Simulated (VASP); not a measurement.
# Si31SbH (a cell with a defect) in VASP: notebook

Si31SbH (a cell with a defect) is run at these levels: PBE; tasks: single point.

All numbers are computed with VASP 6.6.1; they aren't measurements. Logs are shortened: lines on timing, memory, paths and dates and some standing lists are left out, and cuts for length are marked.

**1. The cell of the first run**

The cell holds a defect, 33 atoms: a = 9.474 Å, b = 9.474 Å, c = 9.474 Å, α = 109.47°, β = 109.47°, γ = 109.47°.

**2. Single point, PBE**

INCAR reads:

```
PREC = Accurate ; ENCUT = 400
EDIFF = 1E-6 ; ISMEAR = -1
SIGMA = 0.01 ; LREAL = Auto
LASPH = True ; NELM = 120
ALGO = Normal ; ISIF = 2
LWAVE = False ; LCHARG = True
GGA = PE ; LELF = True
LVHAR = True ; NBANDS = 87
NELECT = 131.0 ; GGA_COMPAT = False
```

KPOINTS reads:

```
Automatic mesh
0
Gamma
  1 1 1
  0.25 0.25 0.25
```

POSCAR reads:

```
Si31SbH
1.0
   -5.4697269700      5.4697269700      5.4697269700
    5.4697269700     -5.4697269700      5.4697269700
    5.4697269700      5.4697269700     -5.4697269700
Si Sb H
31 1 1
Direct
    0.0062626194     -0.0011599067      0.2507222975
    0.0063397423      0.2513214584     -0.0015406589
    0.0041656850      0.4998684786      0.7517376356
    0.0040737330      0.7520639251      0.4993426702
    0.2534180398     -0.0006860294     -0.0012150919
    0.2548488818      0.2474235688      0.7479211510
    0.1826213115      0.4997393451      0.4993199494
    0.2548401578      0.7483890524      0.2468888864
    0.5072842570      0.0008171569      0.7517588870
    0.5062010558      0.2329449222      0.4993126179
    0.5061239861      0.4997226039      0.2320226610
    0.5072139508      0.7522004418      0.0001942191
    0.7540891410      0.0003397868      0.4993255936
    0.7517980260      0.2474543682      0.2469299318
    0.7539410962      0.4998554043     -0.0001177962
    0.7736041109      0.7672208988      0.7668119658
    0.0032614527      0.0000438571      0.4993355569
   -0.0067390896      0.2377146919      0.2372722421
    0.0031964525      0.4998950713     -0.0003988359
    0.0086863838      0.7500078949      0.7495579704
    0.2542307217     -0.0039508786      0.2477934979
    0.2542003947      0.2483072378     -0.0045407617
    0.2552755522      0.4997726880      0.7613856282
    0.2552774522      0.7618559251      0.4993303570
    0.5029720442     -0.0003656619     -0.0009240067
    0.5057530864      0.2475543247      0.7508433008
    0.5057445807      0.7512885751      0.2469040631
    0.7581842688      0.0037372986      0.7517537488
    0.7585651228      0.2497043450      0.4993183401
    0.7584676172      0.4997661458      0.2491356939
    0.7581009662      0.7522080478      0.0032327561
    0.4872060465      0.5000598735      0.4994201904
    0.0128944879      0.4999974375      0.4993016154
```

Potentials or basis: VASP PAW PBE potentials, release 64 (Si, Sb, H).

Command:

```sh
$ cat potpaw_PBE.64/Si/POTCAR potpaw_PBE.64/Sb/POTCAR potpaw_PBE.64/H/POTCAR > POTCAR
$ mpirun -np 1 vasp_std > vasp.out
```

OUTCAR:

```text
PREC = Accurate
   ENCUT = 400
   EDIFF = 1E-6
   ISMEAR = -1
   LREAL = Auto
   LASPH = True
   NELM = 120
   ISIF = 2
   GGA = PE
   NELECT = 131.0

 ion  position               nearest neighbor table
   1  0.006  0.999  0.251-  31 2.34  18 2.35  17 2.36  21 2.37
   2  0.006  0.251  0.998-  28 2.34  18 2.35  19 2.36  22 2.37
   3  0.004  0.500  0.752-  23 2.35  19 2.35  20 2.36  29 2.36
   4  0.004  0.752  0.499-  24 2.35  17 2.35  20 2.36  30 2.36
   5  0.253  0.999  0.999-  20 2.35  25 2.36  21 2.37  22 2.37
   6  0.255  0.247  0.748-  22 2.34  23 2.35  17 2.36  26 2.37
   7  0.183  0.500  0.499-  33 1.61  18 2.34  23 2.34  24 2.35  32 2.88
   8  0.255  0.748  0.247-  21 2.35  24 2.35  19 2.36  27 2.37
   9  0.507  0.001  0.752-  26 2.35  24 2.35  25 2.36  28 2.37
  10  0.506  0.233  0.499-  21 2.34  26 2.34  29 2.34  32 2.60
  11  0.506  0.500  0.232-  22 2.34  27 2.34  30 2.34  32 2.60
  12  0.507  0.752  0.000-  27 2.34  23 2.35  25 2.36  31 2.37
  13  0.754  0.000  0.499-  29 2.35  17 2.36  28 2.37  27 2.37
[... 17 lines left out ...]
  31  0.758  0.752  0.003-  16 2.34   1 2.34  15 2.37  12 2.37
  32  0.487  0.500  0.499-  10 2.60  11 2.60  16 2.60   7 2.88
  33  0.013  0.500  0.499-   7 1.61

  LATTYP: Found a body centered cubic cell.
 ALAT       =    10.9394539400

  Lattice vectors:

 A1 = (  -5.4697269700,   5.4697269700,   5.4697269700)
 A2 = (   5.4697269700,  -5.4697269700,   5.4697269700)
 A3 = (   5.4697269700,   5.4697269700,  -5.4697269700)

Analysis of symmetry for initial positions (statically):
=====================================================================
 Subroutine PRICEL returns:
 Original cell was already a primitive cell.

 Routine SETGRP: Setting up the symmetry group for a
 body centered cubic supercell.

 Subroutine GETGRP returns: Found  1 space group operations
 (whereof  1 operations were pure point group operations)
 out of a pool of 48 trial point group operations.

The static configuration has the point symmetry C_1 .

Analysis of symmetry for dynamics (positions and initial velocities):
=====================================================================
 Subroutine PRICEL returns:
 Original cell was already a primitive cell.

 Routine SETGRP: Setting up the symmetry group for a
 body centered cubic supercell.

 Subroutine GETGRP returns: Found  1 space group operations
 (whereof  1 operations were pure point group operations)
 out of a pool of 48 trial point group operations.

The dynamic configuration has the point symmetry C_1 .

 Subroutine INISYM returns: Found  1 space group operations
 (whereof  1 operations are pure point group operations),
 and found     1 'primitive' translations

----------------------------------------------------------------------------------------

                                     Primitive cell

  volume of cell :     654.5713

  direct lattice vectors                    reciprocal lattice vectors
    -5.469726970  5.469726970  5.469726970     0.000000000  0.091412241  0.091412241
     5.469726970 -5.469726970  5.469726970     0.091412241  0.000000000  0.091412241
     5.469726970  5.469726970 -5.469726970     0.091412241  0.091412241  0.000000000

  length of vectors
     9.473845016  9.473845016  9.473845016     0.129276431  0.129276431  0.129276431

  position of ions in fractional coordinates (direct lattice)
     0.006262619  0.998840093  0.250722297
     0.006339742  0.251321458  0.998459341
     0.004165685  0.499868479  0.751737636
     0.004073733  0.752063925  0.499342670
     0.253418040  0.999313971  0.998784908
     0.254848882  0.247423569  0.747921151
[... 25 lines left out ...]
     0.487206046  0.500059873  0.499420190
     0.012894488  0.499997437  0.499301615

  ion indices of the primitive-cell ions
   primitive index   ion index
                 1           1
                 2           2
                 3           3
                 4           4
                 5           5
                 6           6
[... 25 lines left out ...]
                32          32
                33          33

----------------------------------------------------------------------------------------

 KPOINTS: Automatic mesh

Automatic generation of k-mesh.
 Grid dimensions read from file:
 generate k-points for:    1    1    1

 Generating k-lattice:

  Cartesian coordinates                     Fractional coordinates (reciprocal lattice)
     0.000000000  0.091412241  0.091412241     1.000000000  0.000000000  0.000000000
     0.091412241  0.000000000  0.091412241     0.000000000  1.000000000  0.000000000
     0.091412241  0.091412241  0.000000000     0.000000000  0.000000000  1.000000000

  Length of vectors
     0.129276431  0.129276431  0.129276431

  Shift w.r.t. Gamma in fractional coordinates (k-lattice)
     0.250000000  0.250000000  0.250000000

 Subroutine IBZKPT returns following result:
 ===========================================

 Found      1 irreducible k-points:

 Following reciprocal coordinates:
            Coordinates               Weight
  0.250000  0.250000  0.250000      2.000000
   k-points           NKPTS =      1   k-points in BZ     NKDIM =      1   number of bands    NBANDS=     87
   number of dos      NEDOS =    301   number of ions     NIONS =     33
   total plane-waves  NPLWV = 262144
   dimension x,y,z NGX =    64 NGY =   64 NGZ =   64
   dimension x,y,z NGXF=   128 NGYF=  128 NGZF=  128
   ions per type =              31   1   1
   NGX,Y,Z   is equivalent  to a cutoff of  11.23, 11.23, 11.23 a.u.
   NGXF,Y,Z  is equivalent  to a cutoff of  22.46, 22.46, 22.46 a.u.
 SYSTEM =  unknown system
   PREC   = accura    normal or accurate (medium, high low for compatibility)
   ISTART =      0    job   : 0-new  1-cont  2-samecut
   ICHARG =      2    charge: 1-file 2-atom 10-const
   ISPIN  =      1    spin polarized calculation?
   LNONCOLLINEAR =      F non collinear calculations
   LSORBIT =      F    spin-orbit coupling
   LASPH  =      T    aspherical Exc in radial PAW
   ENCUT  =  400.0 eV  29.40 Ry    5.42 a.u.  15.45 15.45 15.45*2*pi/ulx,y,z
   NELM   =    120;   NELMIN=  2; NELMDL= -5     # of ELM steps
   EDIFF  = 0.1E-05   stopping-criterion for ELM
   LREAL  =      T    real-space projection
   EDIFFG = 0.1E-04   stopping-criterion for IOM
   NSW    =      0    number of steps for IOM
[... 5 lines left out ...]
   TEBEG  =    0.0;   TEEND  =   0.0 temperature during run
   PSTRESS=    0.0 pullay stress
   NELECT =     131.0000    total number of electrons
   NUPDOWN=      -1.0000    fix difference up-down
   EMIN   =  10.00;   EMAX   =-10.00  energy-range for DOS
   EFERMI =   0.00;   METHOD = LEGACY
   ISMEAR =    -1;   SIGMA  =   0.01  broadening in eV -4-tet -1-fermi 0-gaus
   EFERMI_NEDOS =   21; number of points for ismear=-14 and -15
   IALGO  =     38    algorithm
   IMIX   =      4    mixing-type and parameters
     AMIX     =   0.40;   BMIX     =  1.00
     AMIX_MAG =   1.60;   BMIX_MAG =  1.00
  volume/ion in A,a.u.               =      19.84       133.86
  Fermi-wavevector in a.u.,A,eV,Ry     =   0.957590  1.809583 12.476252  0.916979
  Thomas-Fermi vector in A             =   2.086622
   LORBIT       =      0    0 simple, 1 ext, 2 COOP (PROOUT), +10 PAW based schemes
   GGA     = PE    functional components
   LHFCALC =     F    Hartree Fock is set to
   AEXX    =    0.0000 exact exchange contribution
   IVDW    =     0    specifies the selected vdW correction
   LEPSILON=     F    determine dielectric tensor
   LRPA    =     F    only Hartree local field effects (RPA)
 non-spin polarized calculation
  energy-cutoff  :      400.00
  volume of cell :      654.57
 maximum number of plane-waves:     11872
 NGX is ok and might be reduce to    64
   NGX = 31   NGY = 31   NGZ = 31

 number of electron     130.9999997 magnetization

 Free energy of the ion-electron system (eV)
  ---------------------------------------------------
  ext. energy  EPLUGINS =         0.00000000
  ---------------------------------------------------
  free energy    TOTEN  =      -164.80298030 eV

  energy without entropy =     -164.78902890  energy(sigma->0) =     -164.79600460

 E-fermi :   7.0635     XC(G=0):  -9.4325

 val. band max:        5.4374920360   @ k =   0.2500   0.2500   0.2500
 cond. band min:       7.0635361675   @ k =   0.2500   0.2500   0.2500
 fundamental gap:      1.6260441315
 Fermi energy:         7.0635172769

 k-point     1 :       0.2500    0.2500    0.2500
  band No.  band energies     occupation
      1      -5.5112      2.00000
      2      -5.3763      2.00000
      3      -5.3189      2.00000
      4      -5.3177      2.00000
      5      -3.8862      2.00000
      6      -3.5323      2.00000
[... 69 lines left out ...]
     76       7.5258      0.00000
     77       7.6875      0.00000
 [bands above 77 left out]

------------------------ aborting loop because EDIFF is reached ----------------------------------------

  FORCE on cell =-STRESS in cart. coord.  units (eV):
  Direction    XX          YY          ZZ          XY          YZ          ZX
  --------------------------------------------------------------------------------------
  -------------------------------------------------------------------------------------
  Total       18.0148489     18.0174115     18.0390847      0.0708317     -0.0284805      0.0407473
  in kB       44.0944844     44.1007569     44.1538057      0.1733729     -0.0697110      0.0997361
  external PRESSURE =      44.1163490 kB  Pullay stress =       0.0000000 kB

 VOLUME and BASIS-vectors are now :
 -----------------------------------------------------------------------------
  energy-cutoff  :      400.00
  volume of cell :      654.57
      direct lattice vectors                 reciprocal lattice vectors
    -5.469726970  5.469726970  5.469726970     0.000000000  0.091412241  0.091412241
     5.469726970 -5.469726970  5.469726970     0.091412241  0.000000000  0.091412241
     5.469726970  5.469726970 -5.469726970     0.091412241  0.091412241  0.000000000

 POSITION                                       TOTAL-FORCE (eV/Angst)
 -----------------------------------------------------------------------------------
      6.80051     -4.05775      4.12625         0.000679      0.000942     -0.000865
      6.80128      4.12132     -4.05196         0.000290     -0.002356     -0.000626
      6.82316      1.40044     -1.35487         0.000410     -0.000393     -0.000714
      6.82257     -1.36003      1.40460         0.001902     -0.001846      0.002081
      9.54293      1.38323      1.38902        -0.001015      0.000116     -0.000070
      4.05031      4.13154     -1.34363        -0.000864     -0.000577     -0.001031
[... 25 lines left out ...]
      2.80200      2.66139      2.66838         0.024216     -0.021476     -0.021518
      5.39536      0.06672      0.07434         0.005303     -0.005013     -0.007397
 -----------------------------------------------------------------------------------
    total drift:                                0.016961     -0.008725     -0.012595

  FREE ENERGIE OF THE ION-ELECTRON SYSTEM (eV)
  ---------------------------------------------------
  free  energy   TOTEN  =      -164.8029803013 eV

  energy  without entropy=     -164.7890288964  energy(sigma->0) =     -164.79600460
```

Wall time 3.9 min (1 thread of Intel Xeon 8259CL, shared host); peak memory 0.55 GiB.

What came out:

```
Free energy   : -164.8030 eV
Largest force : 0.039 eV/Å
```

Forces on the atoms (eV/Å):
```
Si   0.001  0.001 -0.001
Si   0.000 -0.002 -0.001
Si   0.000  0.000 -0.001
Si   0.002 -0.002  0.002
Si  -0.001  0.000  0.000
Si  -0.001 -0.001 -0.001
Si  -0.010  0.009  0.012
Si   0.001 -0.001  0.000
Si   0.000 -0.001  0.000
Si  -0.018  0.018 -0.013
Si  -0.015 -0.012  0.018
Si   0.002  0.000  0.000
Si   0.002 -0.002  0.000
Si   0.000  0.000  0.000
Si   0.000  0.001  0.000
Si   0.011  0.015  0.017
Si   0.001 -0.002 -0.003
Si   0.001  0.000  0.002
Si   0.001 -0.002 -0.002
Si   0.002  0.002  0.000
Si   0.002  0.003  0.002
Si   0.002  0.003  0.001
Si  -0.001 -0.002  0.002
Si  -0.002  0.001 -0.001
Si   0.002 -0.002 -0.002
Si  -0.003 -0.002  0.003
Si  -0.002  0.003 -0.001
Si  -0.003  0.001 -0.002
Si  -0.001  0.001 -0.003
Si  -0.001 -0.001  0.001
Si  -0.003 -0.002  0.001
Sb   0.024 -0.021 -0.022
H    0.005 -0.005 -0.007
```

Caveat: the k points lie up to 0.81 Å⁻¹ apart, too coarse for converged energies and pressures of a metal; the cell carries a net charge on a neutralising background, which shifts energy and pressure; the cell is charged against a uniform background, so pressure and absolute levels hang on convention; spin-orbit coupling is left out, which moves the levels of the heavy elements.

**3. Single point, PBE**

INCAR reads:

```
SYSTEM = Si31SbH
ALGO = Normal
EDIFF = 1E-6
ENCUT = 400
GGA = PE
GGA_COMPAT = .FALSE.
ISIF = 2
ISMEAR = -1
LASPH = .TRUE.
LCHARG = .FALSE.
LREAL = Auto
LWAVE = .FALSE.
NBANDS = 87
NELM = 120
PREC = Accurate
SIGMA = 0.01
```

KPOINTS is that of step 2.

POSCAR reads:

```
Si31SbH
1.0
   -5.4697269700      5.4697269700      5.4697269700
    5.4697269700     -5.4697269700      5.4697269700
    5.4697269700      5.4697269700     -5.4697269700
Si Sb H
31 1 1
Direct
    0.0063409903     -0.0006817733      0.2519031430
    0.0062888339      0.2518392498     -0.0006453342
    0.0033383632      0.4995538425      0.7531263444
    0.0033981336      0.7531116746      0.4996353448
    0.2532995476     -0.0008209418     -0.0008009593
    0.2540516570      0.2470405725      0.7473732166
    0.1766894513      0.4995892218      0.4996556268
    0.2540457117      0.7473307210      0.2470967300
    0.5066011937     -0.0001146703      0.7522051144
    0.5066248380      0.2371274814      0.4996332851
    0.5066329573      0.4996099936      0.2371144488
    0.5066009041      0.7521217941     -0.0000833338
    0.7537499371      0.0000167050      0.4996379625
    0.7498504849      0.2460682504      0.2460923445
    0.7537307725      0.4995943162      0.0000423932
    0.7691416953      0.7621000300      0.7621373977
    0.0017406404      0.0009364939      0.4996295644
   -0.0070009302      0.2388372683      0.2388966875
    0.0017259301      0.4995850211      0.0009763957
    0.0079082768      0.7496711590      0.7497192587
    0.2539502526     -0.0038051875      0.2480282539
    0.2539195888      0.2480066818     -0.0037673501
    0.2537448263      0.4995824406      0.7604079427
    0.2537852182      0.7603597977      0.4996543571
    0.5003690748     -0.0017725459     -0.0016997676
    0.5055277657      0.2477861546      0.7512274514
    0.5055320045      0.7512134552      0.2478427092
    0.7573181703      0.0029836172      0.7514219112
    0.7577753664      0.2494674763      0.4995994998
    0.7578176838      0.4996039488      0.2495350755
    0.7573542069      0.7514154119      0.0030472096
    0.4825558468      0.4996298505      0.4996176205
    0.0094045812      0.4996314986      0.4997095673
```

Potentials or basis: VASP PAW PBE potentials, release 64 (Si, Sb, H).

Command:

```sh
$ cat potpaw_PBE.64/Si/POTCAR potpaw_PBE.64/Sb/POTCAR potpaw_PBE.64/H/POTCAR > POTCAR
$ mpirun -np 1 vasp_std > vasp.out
```

Run time: 4.3 min. Hardware: 1 thread of Intel Xeon 8259CL, shared host; peak memory 0.56 GiB.

It converged, with:

```yaml
Free_energy: -171.8897 eV
Pressure: 2.1 GPa
Largest_force: 0.042 eV/Å
Band_gap_on_the_k_mesh: 1.72 eV
```

Forces in eV/Å, atoms in the order of the input:
```
Si  -0.001 -0.004  0.000
Si  -0.002  0.001 -0.003
Si  -0.005 -0.002  0.006
Si  -0.005  0.005 -0.003
Si  -0.002  0.003  0.001
Si   0.004  0.001  0.001
Si  -0.018  0.018  0.020
Si   0.003  0.000  0.002
Si  -0.002 -0.004  0.002
Si  -0.025  0.025 -0.022
Si  -0.024 -0.020  0.024
Si   0.000  0.001 -0.004
Si  -0.002  0.001  0.001
Si   0.005  0.005  0.004
Si  -0.001  0.002  0.002
Si   0.021  0.024  0.024
Si   0.000  0.000 -0.002
Si   0.003 -0.001 -0.001
Si   0.000 -0.002 -0.001
Si   0.000 -0.002 -0.001
Si   0.004 -0.003 -0.001
Si   0.003  0.000 -0.003
Si   0.001 -0.004 -0.001
Si   0.001 -0.001 -0.005
Si   0.001 -0.001  0.001
Si   0.003 -0.003  0.001
Si   0.001  0.000 -0.003
Si   0.001 -0.002 -0.003
Si   0.002 -0.001  0.002
Si   0.001  0.001 -0.001
Si  -0.001 -0.003 -0.003
Sb   0.019 -0.017 -0.019
H    0.015 -0.017 -0.016
```

Stress tensor (GPa, compression positive):
```
 2.14 -0.21 -0.21
-0.21  2.14  0.21
-0.21  0.21  2.14
```

Levels at points of the mesh, in eV from the valence-band top:
```csv
k point,band 62,band 63,band 64,band 65,band 66,band 67,band 68,band 69
"(0.25, 0.25, 0.25)",-0.37,-0.30,-0.30,0.00,1.72,1.77,1.77,1.85
```

Caveat: the k points lie up to 0.81 Å⁻¹ apart; spin-orbit coupling is left out, which moves the levels of the heavy elements.

[end of part 1 of 3]
